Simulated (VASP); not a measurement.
# Zn3P (Im-3m) in VASP: single point with PBEsol

Aim: the single point of Zn3P with PBEsol.

All numbers are computed with VASP 6.6.1; they aren't measurements. Logs are shortened: lines on timing, memory, paths and dates and some standing lists are left out, and cuts for length are marked.

**1. The cell of the first run**

The structure is cubic, space group Im-3m (No. 229). Conventional cell: a = 4.898 Å, b = 4.898 Å, c = 4.898 Å, α = 90.00°, β = 90.00°, γ = 90.00°. Within 3.2 Å of Zn (site symmetry 4/mmm) lie 4 Zn at 2.45 Å and 2 P at 2.45 Å. P (site symmetry m-3m) has 6 Zn at 2.45 Å within 3.2 Å.

**2. Single point, PBEsol**

Contents of INCAR:

```
PREC = Accurate
ENCUT = 520
EDIFF = 1E-7
ISMEAR = 0
SIGMA = 0.15
LREAL = False
LASPH = True
NELM = 100
ALGO = Normal
ISIF = 2
LWAVE = False
LCHARG = False
GGA = PS
NBANDS = 28
```

Contents of KPOINTS:

```
Automatic mesh
0
Gamma
  14 14 14
```

Contents of POSCAR:

```
Zn3P
1.0
    4.0820307183     -0.8164061437     -0.8164061437
   -0.8164061437      4.0820307183     -0.8164061437
   -0.8164061437     -0.8164061437      4.0820307183
Zn P
3 1
Direct
    0.0000000000      0.5000000000      0.5000000000
    0.5000000000      0.0000000000      0.5000000000
    0.5000000000      0.5000000000      0.0000000000
    0.0000000000      0.0000000000      0.0000000000
```

Potentials or basis: VASP PAW PBE potentials, release 64 (Zn, P).

Run with:

```sh
> cat potpaw_PBE.64/Zn/POTCAR potpaw_PBE.64/P/POTCAR > POTCAR
> mpirun -np 1 vasp_std > vasp.out
```

OUTCAR:

```text
PREC = Accurate
   ENCUT = 520
   EDIFF = 1E-7
   ISMEAR = 0
   LREAL = False
   LASPH = True
   NELM = 100
   ISIF = 2
   GGA = PS

 ion  position               nearest neighbor table
   1  0.000  0.500  0.500-   2 2.45   3 2.45   4 2.45   4 2.45   3 2.45   2 2.45
   2  0.500  0.000  0.500-   1 2.45   3 2.45   4 2.45   3 2.45   4 2.45   1 2.45
   3  0.500  0.500  0.000-   1 2.45   2 2.45   4 2.45   2 2.45   1 2.45   4 2.45
   4  0.000  0.000  0.000-   1 2.45   2 2.45   3 2.45   1 2.45   2 2.45   3 2.45

  LATTYP: Found a body centered cubic cell.
 ALAT       =     4.8984368620

  Lattice vectors:

 A1 = (   4.0820307183,  -0.8164061437,  -0.8164061437)
 A2 = (  -0.8164061437,   4.0820307183,  -0.8164061437)
 A3 = (  -0.8164061437,  -0.8164061437,   4.0820307183)

Analysis of symmetry for initial positions (statically):
=====================================================================
 Subroutine PRICEL returns:
 Original cell was already a primitive cell.

 Routine SETGRP: Setting up the symmetry group for a
 body centered cubic supercell.

 Subroutine GETGRP returns: Found 48 space group operations
 (whereof 48 operations were pure point group operations)
 out of a pool of 48 trial point group operations.

The static configuration has the point symmetry O_h .

Analysis of symmetry for dynamics (positions and initial velocities):
=====================================================================
 Subroutine PRICEL returns:
 Original cell was already a primitive cell.

 Routine SETGRP: Setting up the symmetry group for a
 body centered cubic supercell.

 Subroutine GETGRP returns: Found 48 space group operations
 (whereof 48 operations were pure point group operations)
 out of a pool of 48 trial point group operations.

The dynamic configuration has the point symmetry O_h .

 Subroutine INISYM returns: Found 48 space group operations
 (whereof 48 operations are pure point group operations),
 and found     1 'primitive' translations

----------------------------------------------------------------------------------------

                                     Primitive cell

  volume of cell :      58.7682

  direct lattice vectors                    reciprocal lattice vectors
     4.082030718 -0.816406144 -0.816406144     0.272195676  0.068048919  0.068048919
    -0.816406144  4.082030718 -0.816406144     0.068048919  0.272195676  0.068048919
    -0.816406144 -0.816406144  4.082030718     0.068048919  0.068048919  0.272195676

  length of vectors
     4.242170761  4.242170761  4.242170761     0.288707113  0.288707113  0.288707113

  position of ions in fractional coordinates (direct lattice)
     1.000000000  0.500000000  0.500000000
     0.500000000  1.000000000  0.500000000
     0.500000000  0.500000000  1.000000000
     0.000000000  0.000000000  0.000000000

  ion indices of the primitive-cell ions
   primitive index   ion index
                 1           1
                 2           2
                 3           3
                 4           4

----------------------------------------------------------------------------------------

 KPOINTS: Automatic mesh

Automatic generation of k-mesh.
 Grid dimensions read from file:
 generate k-points for:   14   14   14

 Generating k-lattice:

  Cartesian coordinates                     Fractional coordinates (reciprocal lattice)
     0.019442548  0.004860637  0.004860637     0.071428571  0.000000000  0.000000000
     0.004860637  0.019442548  0.004860637     0.000000000  0.071428571  0.000000000
     0.004860637  0.004860637  0.019442548     0.000000000  0.000000000  0.071428571

  Length of vectors
     0.020621937  0.020621937  0.020621937

  Shift w.r.t. Gamma in fractional coordinates (k-lattice)
     0.000000000  0.000000000  0.000000000

 Subroutine IBZKPT returns following result:
 ===========================================

 Found    104 irreducible k-points:

 Following reciprocal coordinates:
            Coordinates               Weight
  0.000000  0.000000  0.000000      1.000000
  0.071429 -0.000000 -0.000000     12.000000
  0.142857 -0.000000  0.000000     12.000000
  0.214286  0.000000  0.000000     12.000000
  0.285714 -0.000000  0.000000     12.000000
  0.357143 -0.000000  0.000000     12.000000
[... 16 lines left out ...]
  0.285714  0.285714  0.000000     24.000000
  0.357143  0.285714  0.000000     24.000000
 [... further k-points ...]
   k-points           NKPTS =    104   k-points in BZ     NKDIM =    104   number of bands    NBANDS=     28
   number of dos      NEDOS =    301   number of ions     NIONS =      4
   total plane-waves  NPLWV =  32768
   dimension x,y,z NGX =    32 NGY =   32 NGZ =   32
   dimension x,y,z NGXF=    64 NGYF=   64 NGZF=   64
   ions per type =               3   1
   NGX,Y,Z   is equivalent  to a cutoff of  12.54, 12.54, 12.54 a.u.
   NGXF,Y,Z  is equivalent  to a cutoff of  25.08, 25.08, 25.08 a.u.
 SYSTEM =  unknown system
   PREC   = accura    normal or accurate (medium, high low for compatibility)
   ISTART =      0    job   : 0-new  1-cont  2-samecut
   ICHARG =      2    charge: 1-file 2-atom 10-const
   ISPIN  =      1    spin polarized calculation?
   LNONCOLLINEAR =      F non collinear calculations
   LSORBIT =      F    spin-orbit coupling
   LASPH  =      T    aspherical Exc in radial PAW
   ENCUT  =  520.0 eV  38.22 Ry    6.18 a.u.   7.89  7.89  7.89*2*pi/ulx,y,z
   NELM   =    100;   NELMIN=  2; NELMDL= -5     # of ELM steps
   EDIFF  = 0.1E-06   stopping-criterion for ELM
   LREAL  =      F    real-space projection
   EDIFFG = 0.1E-05   stopping-criterion for IOM
   NSW    =      0    number of steps for IOM
   IBRION =     -1    ionic relax: 0-MD 1-quasi-New 2-CG
   NFREE  =      0    steps in history (QN), initial steepest desc. (CG)
   ISIF   =      2    stress and relaxation
   ISYM   =      2    0-nonsym 1-usesym 2-fastsym
   POTIM  = 0.5000    time-step for ionic-motion
   TEBEG  =    0.0;   TEEND  =   0.0 temperature during run
   PSTRESS=    0.0 pullay stress
   NELECT =      41.0000    total number of electrons
   NUPDOWN=      -1.0000    fix difference up-down
   EMIN   =  10.00;   EMAX   =-10.00  energy-range for DOS
   EFERMI =   0.00;   METHOD = LEGACY
   ISMEAR =     0;   SIGMA  =   0.15  broadening in eV -4-tet -1-fermi 0-gaus
   EFERMI_NEDOS =   21; number of points for ismear=-14 and -15
   IALGO  =     38    algorithm
   IMIX   =      4    mixing-type and parameters
     AMIX     =   0.40;   BMIX     =  1.00
     AMIX_MAG =   1.60;   BMIX_MAG =  1.00
  volume/ion in A,a.u.               =      14.69        99.15
  Fermi-wavevector in a.u.,A,eV,Ry     =   1.451962  2.743810 28.683718  2.108194
  Thomas-Fermi vector in A             =   2.569399
   LORBIT       =      0    0 simple, 1 ext, 2 COOP (PROOUT), +10 PAW based schemes
   GGA     = PS    functional components
   LHFCALC =     F    Hartree Fock is set to
   AEXX    =    0.0000 exact exchange contribution
   IVDW    =     0    specifies the selected vdW correction
   LEPSILON=     F    determine dielectric tensor
   LRPA    =     F    only Hartree local field effects (RPA)
 non-spin polarized calculation
 Gauss-broadening in eV      SIGMA  =   0.15
  energy-cutoff  :      520.00
  volume of cell :       58.77
 maximum number of plane-waves:      1600
   NGX = 15   NGY = 15   NGZ = 15

 number of electron      40.9999966 magnetization

 Free energy of the ion-electron system (eV)
  ---------------------------------------------------
  ext. energy  EPLUGINS =         0.00000000
  ---------------------------------------------------
  free energy    TOTEN  =        -9.27399751 eV

  energy without entropy =       -9.24913895  energy(sigma->0) =       -9.26156823

 E-fermi :   4.5367     XC(G=0): -11.7040

 val. band max:        4.5349942820   @ k =   0.2857  -0.0000   0.0000
 cond. band min:       4.5508713225   @ k =  -0.3571   0.4286   0.0714
 fundamental gap:      0.0158770405
 Fermi energy:         4.5367031563

 k-point     1 :       0.0000    0.0000    0.0000
  band No.  band energies     occupation
      1      -8.4551      2.00000
      2      -3.9395      2.00000
      3      -3.9395      2.00000
      4      -3.8896      2.00000
      5      -3.8030      2.00000
      6      -3.8030      2.00000
[... 20 lines left out ...]
     27       9.5417      0.00000
     28       9.5417      0.00000

 k-point     2 :       0.0714   -0.0000   -0.0000
  band No.  band energies     occupation
      1      -8.4044      2.00000
      2      -3.9343      2.00000
      3      -3.9237      2.00000
      4      -3.8768      2.00000
      5      -3.7989      2.00000
      6      -3.7908      2.00000
[... 20 lines left out ...]
     27       9.8059      0.00000
     28       9.9207      0.00000

 k-point     3 :       0.1429   -0.0000    0.0000
  band No.  band energies     occupation
      1      -8.2550      2.00000
      2      -3.9261      2.00000
      3      -3.8768      2.00000
      4      -3.8420      2.00000
      5      -3.7869      2.00000
      6      -3.7475      2.00000
[... 20 lines left out ...]
     27      10.4971      0.00000
     28      11.0903      0.00000

 k-point     4 :       0.2143    0.0000    0.0000
  band No.  band energies     occupation
      1      -8.0168      2.00000
      2      -3.9242      2.00000
      3      -3.8046      2.00000
      4      -3.8011      2.00000
      5      -3.7683      2.00000
      6      -3.6764      2.00000
[... 578 lines left out ...]
     27      12.6007      0.00000
     28      14.1174      0.00000

 k-point    23 :       0.2857    0.2857    0.0000
  band No.  band energies     occupation
      1      -6.8472      2.00000
      2      -3.8404      2.00000
      3      -3.6599      2.00000
      4      -3.5946      2.00000
      5      -3.5891      2.00000
      6      -3.5557      2.00000
[... 20 lines left out ...]
     27      12.2033      0.00000
     28      14.0926      0.00000

 k-point    24 :       0.3571    0.2857    0.0000
  band No.  band energies     occupation
      1      -6.7776      2.00000
      2      -3.7733      2.00000
      3      -3.6502      2.00000
      4      -3.6238      2.00000
      5      -3.5862      2.00000
      6      -3.4782      2.00000
[... 20 lines left out ...]
     27      12.2040      0.00000
     28      13.7090      0.00000

 [... further k-points ...]
[... 5 lines left out ...]
  --------------------------------------------------------------------------------------
  -------------------------------------------------------------------------------------
  Total        3.8576593      3.8576593      3.8576593     -0.0000000     -0.0000000     -0.0000000
  in kB      105.1700062    105.1700062    105.1700062     -0.0000000     -0.0000000     -0.0000000
  external PRESSURE =     105.1700062 kB  Pullay stress =       0.0000000 kB

 VOLUME and BASIS-vectors are now :
 -----------------------------------------------------------------------------
  energy-cutoff  :      520.00
  volume of cell :       58.77
      direct lattice vectors                 reciprocal lattice vectors
     4.082030718 -0.816406144 -0.816406144     0.272195676  0.068048919  0.068048919
    -0.816406144  4.082030718 -0.816406144     0.068048919  0.272195676  0.068048919
    -0.816406144 -0.816406144  4.082030718     0.068048919  0.068048919  0.272195676

 POSITION                                       TOTAL-FORCE (eV/Angst)
 -----------------------------------------------------------------------------------
     -0.81641      1.63281      1.63281         0.000000      0.000000     -0.000000
      1.63281     -0.81641      1.63281         0.000000     -0.000000      0.000000
      1.63281      1.63281     -0.81641        -0.000000      0.000000     -0.000000
      0.00000      0.00000      0.00000        -0.000000      0.000000      0.000000
 -----------------------------------------------------------------------------------
    total drift:                                0.000000     -0.000000     -0.000000

  FREE ENERGIE OF THE ION-ELECTRON SYSTEM (eV)
  ---------------------------------------------------
  free  energy   TOTEN  =        -9.2739975106 eV

  energy  without entropy=       -9.2491389507  energy(sigma->0) =       -9.26156823
```

Run time: 84 s. Hardware: 1 thread of Intel Xeon Platinum 8488C (Sapphire Rapids), shared host; peak memory 0.26 GiB.

What came out:

- Free energy: -9.2740 eV
- Pressure: 10.5 GPa
- Band gap on the k mesh: zero (an odd number of electrons rules out a gap without spin polarisation)

Levels at points of the mesh, in eV from the Fermi level:
```
           k point  band 18  band 19  band 20  band 21  band 22  band 23  band 24  band 25
(0.00, 0.00, 0.00)    -2.70    -2.70    -2.44     1.28     1.28     1.28     2.86     2.86
(0.50, 0.00, 0.00)    -3.40    -3.05    -2.40    -0.52     2.75     3.71     4.03     4.58
(0.50, 0.50, 0.50)    -5.44    -5.44    -3.52    -3.52     3.49     3.49     3.49     9.17
```

Caveat: the cell stands under pressure; the PAW data sets were made with another functional, which shifts forces and pressure a little.
